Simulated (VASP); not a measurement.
# Core-hole spectrum of Ta2O5, part 3 of 5

Wanted: the near-edge structure of Ta2O5. The cell has space group P2/m, a computed entry that need not be the common form of this compound. The start is a computed cell from the Materials Project.

VASP 6.6.1, plane waves and PAW; the level of theory is named at each step.

So far. Step 2 (Relaxation): At r2SCAN, with these data sets, the largest force is down to 0.0053 eV/Å.

## Step 4: K edge, Wyckoff site O n, full hole

This step: supercell core-hole method, LDA, full hole; plane waves and PAW (O, Ta_pv, O) (VASP 6.6.1).

One core electron is taken from the first atom, which POSCAR lists as a species of its own, and NELECT stays that of the neutral valence shell, so the cell is charged against a background. NBANDS covers the range above the edge. The first density still holds the charge taken from the core, which is what the BRMIX lines of the log report.

Contents of INCAR:

```
SYSTEM = Ta2O5
PREC = Accurate
ENCUT = 400
EDIFF = 1E-06
NELM = 100
ISMEAR = 0
SIGMA = 0.05
LREAL = Auto
ALGO = Normal
GGA = CA
NBANDS = 656
LASPH = .TRUE.
LWAVE = .FALSE.
LCHARG = .FALSE.
ICORELEVEL = 2
CLNT = 1
CLN = 1
CLL = 0
CLZ = 1
CH_LSPEC = .TRUE.
CH_NEDOS = 1500
CH_SIGMA = 0.5
NELECT = 416
```

Contents of POSCAR:

```
Ta2O5
1.0
    7.6828160278      0.0000000000      0.0000000000
    0.0000000000      7.7254315000      0.0000000000
   -3.6378842890      0.0000000000     13.0579188402
O Ta O
1 16 39
Direct
    0.3309113707      0.2500000000      0.3993194340
    0.3242191352      0.0000000000      0.3956512636
    0.3242191352      0.0000000000      0.8956512636
    0.3242191352      0.5000000000      0.3956512636
    0.3242191352      0.5000000000      0.8956512636
    0.8242191352      0.0000000000      0.3956512636
    0.8242191352      0.0000000000      0.8956512636
    0.8242191352      0.5000000000      0.3956512636
    0.8242191352      0.5000000000      0.8956512636
    0.1757808648      0.0000000000      0.1043487364
    0.1757808648      0.0000000000      0.6043487364
    0.1757808648      0.5000000000      0.1043487364
    0.1757808648      0.5000000000      0.6043487364
    0.6757808648      0.0000000000      0.1043487364
    0.6757808648      0.0000000000      0.6043487364
    0.6757808648      0.5000000000      0.1043487364
    0.6757808648      0.5000000000      0.6043487364
    0.3309113707      0.2500000000      0.8993194340
    0.3309113707      0.7500000000      0.3993194340
    0.3309113707      0.7500000000      0.8993194340
    0.8309113707      0.2500000000      0.3993194340
    0.8309113707      0.2500000000      0.8993194340
    0.8309113707      0.7500000000      0.3993194340
    0.8309113707      0.7500000000      0.8993194340
    0.1690886292      0.2500000000      0.1006805660
    0.1690886292      0.2500000000      0.6006805661
    0.1690886292      0.7500000000      0.1006805660
    0.1690886292      0.7500000000      0.6006805661
    0.6690886292      0.2500000000      0.1006805660
    0.6690886292      0.2500000000      0.6006805661
    0.6690886292      0.7500000000      0.1006805660
    0.6690886292      0.7500000000      0.6006805661
    0.0946197783      0.0000000000      0.4352215941
    0.0946197783      0.0000000000      0.9352215941
    0.0946197783      0.5000000000      0.4352215941
    0.0946197783      0.5000000000      0.9352215941
    0.5946197782      0.0000000000      0.4352215941
    0.5946197782      0.0000000000      0.9352215941
    0.5946197782      0.5000000000      0.4352215941
    0.5946197782      0.5000000000      0.9352215941
    0.4053802218      0.0000000000      0.0647784059
    0.4053802218      0.0000000000      0.5647784059
    0.4053802218      0.5000000000      0.0647784059
    0.4053802218      0.5000000000      0.5647784059
    0.9053802217      0.0000000000      0.0647784059
    0.9053802217      0.0000000000      0.5647784059
    0.9053802217      0.5000000000      0.0647784059
    0.9053802217      0.5000000000      0.5647784059
    0.2500000000      0.0000000000      0.2500000000
    0.2500000000      0.0000000000      0.7500000000
    0.2500000000      0.5000000000      0.2500000000
    0.2500000000      0.5000000000      0.7500000000
    0.7500000000      0.0000000000      0.2500000000
    0.7500000000      0.0000000000      0.7500000000
    0.7500000000      0.5000000000      0.2500000000
    0.7500000000      0.5000000000      0.7500000000
```

Contents of KPOINTS:

```
Automatic mesh
0
Gamma
2 2 2
0 0 0
```

The projector-augmented-wave data sets are O, Ta_pv and O (PBE family, release 64).

Command:

```bash
> mpirun -np 8 vasp_std
```

Output:

```text
[banner, memory and clock lines left out]
running    8 mpi-ranks, on    1 nodes
 distrk:  each k-point on    8 cores,    1 groups
 distr:  one band on    1 cores,    8 groups

 POSCAR found type information on POSCAR O TaO
 POSCAR found :  3 types and      56 ions
 [... a notice as in an earlier step ...]

 [... a notice as in an earlier step ...]

 LDA part: xc-table for (Slater(with rela. corr.)+CA(PZ))
 , standard interpolation
 POSCAR, INCAR and KPOINTS ok, starting setup
 FFT: planning ... GRIDC
 FFT: planning ... GRID_SOFT
 FFT: planning ... GRID
 WAVECAR not read
 entering main loop
       N       E                     dE             d eps       ncg     rms          rms(c)
DAV:   1     0.309790509962E+04    0.30979E+04   -0.14746E+05 10496   0.520E+02
DAV:   2    -0.578255165867E+03   -0.36762E+04   -0.34418E+04 11528   0.205E+02
DAV:   3    -0.857169987457E+03   -0.27891E+03   -0.27309E+03 12152   0.571E+01
DAV:   4    -0.859766822535E+03   -0.25968E+01   -0.25950E+01 11656   0.540E+00
DAV:   5    -0.859781021887E+03   -0.14199E-01   -0.14199E-01 11864   0.380E-01BRMIX: very serious problems
 the old and the new charge density differ
 old charge density:   417.00000 new  416.00003
    0.142E+02
DAV:   6    -0.743136197885E+03    0.11664E+03   -0.91835E+01 11760   0.212E+01    0.474E+01
DAV:   7    -0.739849501682E+03    0.32867E+01   -0.20349E+01 11448   0.582E+00    0.361E+01
DAV:   8    -0.738326393966E+03    0.15231E+01   -0.20288E+00 11648   0.284E+00    0.489E+00
DAV:   9    -0.738165549336E+03    0.16084E+00   -0.24941E-01 11496   0.102E+00    0.151E+00
DAV:  10    -0.738150715513E+03    0.14834E-01   -0.26333E-02 11880   0.234E-01    0.866E-01
DAV:  11    -0.738148261471E+03    0.24540E-02   -0.88012E-03 11632   0.138E-01    0.168E-01
DAV:  12    -0.738148267768E+03   -0.62972E-05   -0.51858E-04 11936   0.469E-02    0.834E-02
DAV:  13    -0.738148320994E+03   -0.53226E-04   -0.21151E-04 11648   0.215E-02    0.416E-02
DAV:  14    -0.738148353101E+03   -0.32107E-04   -0.22892E-05 11720   0.863E-03    0.116E-02
DAV:  15    -0.738148362872E+03   -0.97716E-05   -0.65327E-06 11600   0.361E-03    0.651E-03
DAV:  16    -0.738148364981E+03   -0.21087E-05   -0.79414E-07 10384   0.187E-03    0.272E-03
DAV:  17    -0.738148365182E+03   -0.20041E-06   -0.29578E-07  9880   0.875E-04
   1 F= -.73814837E+03 E0= -.73814837E+03  d E =-.627350E-31
 Starting Core_Hole_Spec
 Ending Core_Hole_Spec
```

It took 30 min on 8 MPI ranks of AMD EPYC 7R43, shared host; peak memory 2.5 GiB; 4 h of CPU time.

Parts of OUTCAR (step 4):

```text
NELECT = 416

 ion  position               nearest neighbor table
   1  0.331  0.250  0.399-   2 1.93   4 1.93
   2  0.324  0.000  0.396-  49 1.90  19 1.93   1 1.93  33 1.98  37 2.00  42 2.21  11 3.32  15 3.35

 Found      8 irreducible k-points:

   k-points           NKPTS =      8   k-points in BZ     NKDIM =      8   number of bands    NBANDS=    656

 the core state eigenenergies are
   1-  1s   -571.2819
   2-  1s -67338.5934  2s -11564.4182  2p -10131.5907  3s  -2645.8665  3p  -2219.9079
       3d  -1723.6610  4s   -535.8092  4p   -396.1142  4d   -217.4923  4f    -20.0761
       5s    -68.0668
   3-  1s -67337.1010  2s -11562.9358  2p -10130.1073  3s  -2644.3932  3p  -2218.4345
       3d  -1722.1867  4s   -534.3499  4p   -394.6564  4d   -216.0365  4f    -18.6274
       5s    -66.6454
   4-  1s -67338.5934  2s -11564.4182  2p -10131.5907  3s  -2645.8665  3p  -2219.9079
       3d  -1723.6610  4s   -535.8092  4p   -396.1142  4d   -217.4923  4f    -20.0761
       5s    -68.0668
   5-  1s -67337.1010  2s -11562.9358  2p -10130.1073  3s  -2644.3932  3p  -2218.4345
       3d  -1722.1867  4s   -534.3499  4p   -394.6564  4d   -216.0365  4f    -18.6274
       5s    -66.6454
   6-  1s -67337.6108  2s -11563.4463  2p -10130.6177  3s  -2644.9051  3p  -2218.9464
       3d  -1722.6984  4s   -534.8639  4p   -395.1706  4d   -216.5510  4f    -19.1429
       5s    -67.1647
   7-  1s -67337.0974  2s -11562.9322  2p -10130.1036  3s  -2644.3896  3p  -2218.4309
       3d  -1722.1831  4s   -534.3463  4p   -394.6528  4d   -216.0329  4f    -18.6238
       5s    -66.6419
   8-  1s -67337.6108  2s -11563.4463  2p -10130.6177  3s  -2644.9051  3p  -2218.9464
       3d  -1722.6984  4s   -534.8639  4p   -395.1706  4d   -216.5510  4f    -19.1429
       5s    -67.1647
   9-  1s -67337.0974  2s -11562.9322  2p -10130.1036  3s  -2644.3896  3p  -2218.4309
       3d  -1722.1831  4s   -534.3463  4p   -394.6528  4d   -216.0329  4f    -18.6238
       5s    -66.6419
  10-  1s -67337.3956  2s -11563.2312  2p -10130.4026  3s  -2644.6885  3p  -2218.7298
       3d  -1722.4820  4s   -534.6451  4p   -394.9515  4d   -216.3316  4f    -18.9224
       5s    -66.9398
  11-  1s -67337.4094  2s -11563.2439  2p -10130.4154  3s  -2644.7031  3p  -2218.7444
       3d  -1722.4963  4s   -534.6624  4p   -394.9691  4d   -216.3495  4f    -18.9418
       5s    -66.9650
  12-  1s -67337.3956  2s -11563.2312  2p -10130.4026  3s  -2644.6885  3p  -2218.7298
       3d  -1722.4820  4s   -534.6451  4p   -394.9515  4d   -216.3316  4f    -18.9224
       5s    -66.9398
  13-  1s -67337.4094  2s -11563.2439  2p -10130.4154  3s  -2644.7031  3p  -2218.7444
       3d  -1722.4963  4s   -534.6624  4p   -394.9691  4d   -216.3495  4f    -18.9418
       5s    -66.9650
  14-  1s -67337.2042  2s -11563.0394  2p -10130.2109  3s  -2644.4970  3p  -2218.5383
       3d  -1722.2905  4s   -534.4539  4p   -394.7604  4d   -216.1406  4f    -18.7316
[...]
55-  1s   -504.3892
  56-  1s   -504.2180

 E-fermi :   1.3452

 k-point     1 :       0.0000    0.0000    0.0000
  band No.  band energies     occupation
    ...
    204       0.3190      2.00000
    205       0.5115      2.00000
    206       0.5361      2.00000
    207       0.8348      2.00000
    208       0.9363      2.00000
    209       2.1994      0.00000
    210       2.5592      0.00000
    211       3.0083      0.00000
    212       3.0375      0.00000
    213       3.1935      0.00000
    ...

 k-point     2 :       0.5000    0.0000    0.0000
  band No.  band energies     occupation
    ...
    204       0.2991      2.00000
    205       0.4008      2.00000
    206       0.4883      2.00000
    207       0.6438      2.00000
    208       0.6742      2.00000
    209       2.4444      0.00000
    210       2.7492      0.00000
    211       3.1374      0.00000
    212       3.2568      0.00000
    213       3.2752      0.00000
    ...

  Total      -59.1532681    -49.3420068    -61.7525249      0.0000000      0.0000000     -0.8005374
  in kB     -122.2847165   -102.0023661   -127.6580355      0.0000000      0.0000000     -1.6549126
  external PRESSURE =    -117.3150394 kB  Pullay stress =       0.0000000 kB

 POSITION                                       TOTAL-FORCE (eV/Angst)
 -----------------------------------------------------------------------------------
      1.08965      1.93136      5.21428         0.070585      0.000000      0.125983
      1.05158      0.00000      5.16638        -0.037065     -5.136453      0.140054
     -0.76736      0.00000     11.69534         0.020747     -0.003036      0.229661
      1.05158      3.86272      5.16638        -0.037065      5.136453      0.140054
     -0.76736      3.86272     11.69534         0.020747      0.003036      0.229661
      4.89299      0.00000      5.16638        -0.060232     -0.112825     -0.366302
      3.07405      0.00000     11.69534        -0.125728     -0.003140      0.229795
      4.89299      3.86272      5.16638        -0.060232      0.112825     -0.366302
      3.07405      3.86272     11.69534        -0.125728      0.003140      0.229795
      0.97088      0.00000      1.36258         0.030294     -0.059419     -1.726473
     -0.84806      0.00000      7.89154        -0.362035     -0.123283      1.061950
      0.97088      3.86272      1.36258         0.030294      0.059419     -1.726473
     -0.84806      3.86272      7.89154        -0.362035      0.123283      1.061950
      4.81229      0.00000      1.36258         0.064772     -0.023530     -0.707934
      2.99335      0.00000      7.89154         0.469384     -0.128462      1.044907
      4.81229      3.86272      1.36258         0.064772      0.023530     -0.707934
      2.99335      3.86272      7.89154         0.469384      0.128462      1.044907
     -0.72929      1.93136     11.74324         0.017783      0.000000      0.050498
      1.08965      5.79407      5.21428        -0.107562      0.000000     -0.110873
     -0.72929      5.79407     11.74324         0.018411      0.000000      0.049978
      4.93106      1.93136      5.21428         0.055918      0.000000      0.126921
      3.11212      1.93136     11.74324         0.050391      0.000000      0.051431
      4.93106      5.79407      5.21428         0.056114      0.000000      0.149613
      3.11212      5.79407     11.74324         0.049656      0.000000      0.050745
      0.93281      1.93136      1.31468        -0.019732      0.000000      0.256326
     -0.88613      1.93136      7.84364         0.082010      0.000000     -0.330892
      0.93281      5.79407      1.31468        -0.020953      0.000000      0.247362
     -0.88613      5.79407      7.84364         0.053531      0.000000     -0.283481
      4.77422      1.93136      1.31468        -0.040418      0.000000      0.047058
      2.95528      1.93136      7.84364        -0.158534      0.000000     -0.336469
      4.77422      5.79407      1.31468        -0.038552      0.000000      0.039101
      2.95528      5.79407      7.84364        -0.124054      0.000000     -0.283294
     -0.85634      0.00000      5.68309         1.058615      0.363310     -0.375629
     -2.67528      0.00000     12.21205         0.009667      0.002264      0.326481
     -0.85634      3.86272      5.68309         1.058615     -0.363310     -0.375629
     -2.67528      3.86272     12.21205         0.009667     -0.002264      0.326481
      2.98507      0.00000      5.68309        -1.055874      0.379001     -0.360566
      1.16613      0.00000     12.21205         0.008173      0.000861      0.180456
[...]
-----------------------------------------------------------------------------------
    total drift:                                0.000357      0.000000      0.000194

  FREE ENERGIE OF THE ION-ELECTRON SYSTEM (eV)
  ---------------------------------------------------
  free  energy   TOTEN  =      -738.1483651815 eV

  energy  without entropy=     -738.1483651815  energy(sigma->0) =     -738.14836518

[... 7 parts as in an earlier step ...]

[... 4 further parts left out ...]
```

Numbers from this step:

| Quantity | Value |
| --- | --- |
| free energy (TOTEN) | -738.1484 eV |
| Fermi energy | 1.345 eV |

The imaginary dielectric function times 10^5 has structure finer than the step of the table below, so its rows give means over 1 eV, whole bins alone (the curve runs from 513 to 558 eV). Peaks (eV: height): xx 519.5: 6.85, 527.1: 3.83, 530.5: 2.76, 537.8: 3.47, 540.6: 3.55, 550.3: 3.24; yy 523.7: 10.6, 526.0: 8.38, 528.2: 10.6, 550.5: 1.69; zz 519.5: 6.76, 527.7: 4.38, 536.8: 3.09, 547.1: 3.34.

Smoothed further by a Gaussian, to a width of roughly 1 to 1.2 eV in all; heights scale with one over the cell volume; the energy axis is the program's own, and the fall at its high end is where NBANDS ends. Table of imaginary dielectric function times 10^5 by photon energy; means over each step:

| photon energy (eV) | xx | yy | zz |
| --- | --- | --- | --- |
| 514 | 4.4e-5 | 0 | 5.2e-5 |
| 515 | 9.0e-4 | 1.5e-4 | 0.00145 |
| 516 | 0.00577 | 0.0146 | 0.00474 |
| 517 | 0.651 | 0.0859 | 0.525 |
| 518 | 4.64 | 0.118 | 4.49 |
| 519 | 5.91 | 0.148 | 5.67 |
| 520 | 4.39 | 0.0918 | 4.52 |
| 521 | 0.688 | 0.168 | 1.00 |
| 522 | 0.727 | 0.893 | 0.754 |
| 523 | 0.935 | 5.48 | 0.714 |
| 524 | 1.24 | 9.08 | 1.17 |
| 525 | 1.33 | 6.19 | 2.16 |
| 526 | 2.94 | 8.15 | 2.46 |
| 527 | 3.79 | 6.75 | 3.58 |
| 528 | 3.21 | 9.41 | 4.10 |
| 529 | 1.98 | 6.58 | 2.88 |
| 530 | 2.22 | 3.35 | 1.61 |
| 531 | 2.27 | 2.07 | 1.10 |
| 532 | 1.28 | 1.25 | 1.24 |
| 533 | 1.77 | 1.12 | 1.78 |
| 534 | 1.61 | 0.568 | 1.99 |
| 535 | 1.21 | 0.391 | 1.55 |
| 536 | 1.75 | 0.555 | 1.98 |
| 537 | 2.87 | 0.834 | 2.87 |
| 538 | 3.35 | 0.868 | 1.80 |
| 539 | 2.43 | 0.876 | 1.89 |
| 540 | 2.82 | 0.580 | 2.12 |
| 541 | 3.05 | 0.429 | 2.08 |
| 542 | 1.42 | 0.577 | 1.45 |
| 543 | 1.00 | 0.854 | 1.51 |
| 544 | 0.929 | 0.735 | 1.72 |
| 545 | 1.20 | 0.689 | 1.88 |
| 546 | 1.11 | 0.797 | 2.01 |
| 547 | 1.20 | 0.958 | 3.17 |
| 548 | 1.55 | 1.18 | 3.06 |
| 549 | 2.28 | 1.40 | 2.58 |
| 550 | 3.10 | 1.52 | 2.29 |
| 551 | 2.49 | 1.37 | 1.94 |
| 552 | 0.548 | 0.385 | 0.447 |
| 553 | 0.0142 | 0.0172 | 0.0111 |
| 554 | 2.1e-5 | 4.4e-5 | 1.6e-5 |

The smoothed xx curve reaches a tenth of its top at about 517 eV.

(Continued in part 4 of 5.)

[Lines on the potential files, build, host, timing and source positions are cut from VASP's logs without a mark.]

[Logs are printed without paths, hosts, clocks, repeated set-up lines and the standing remarks that a program may print on its own settings, such as how far it seeks lower states.]

[Hosts, paths, dates, database ids (printed as entryN), source tags and the programs' standing remarks are cut or masked in the printed files.]
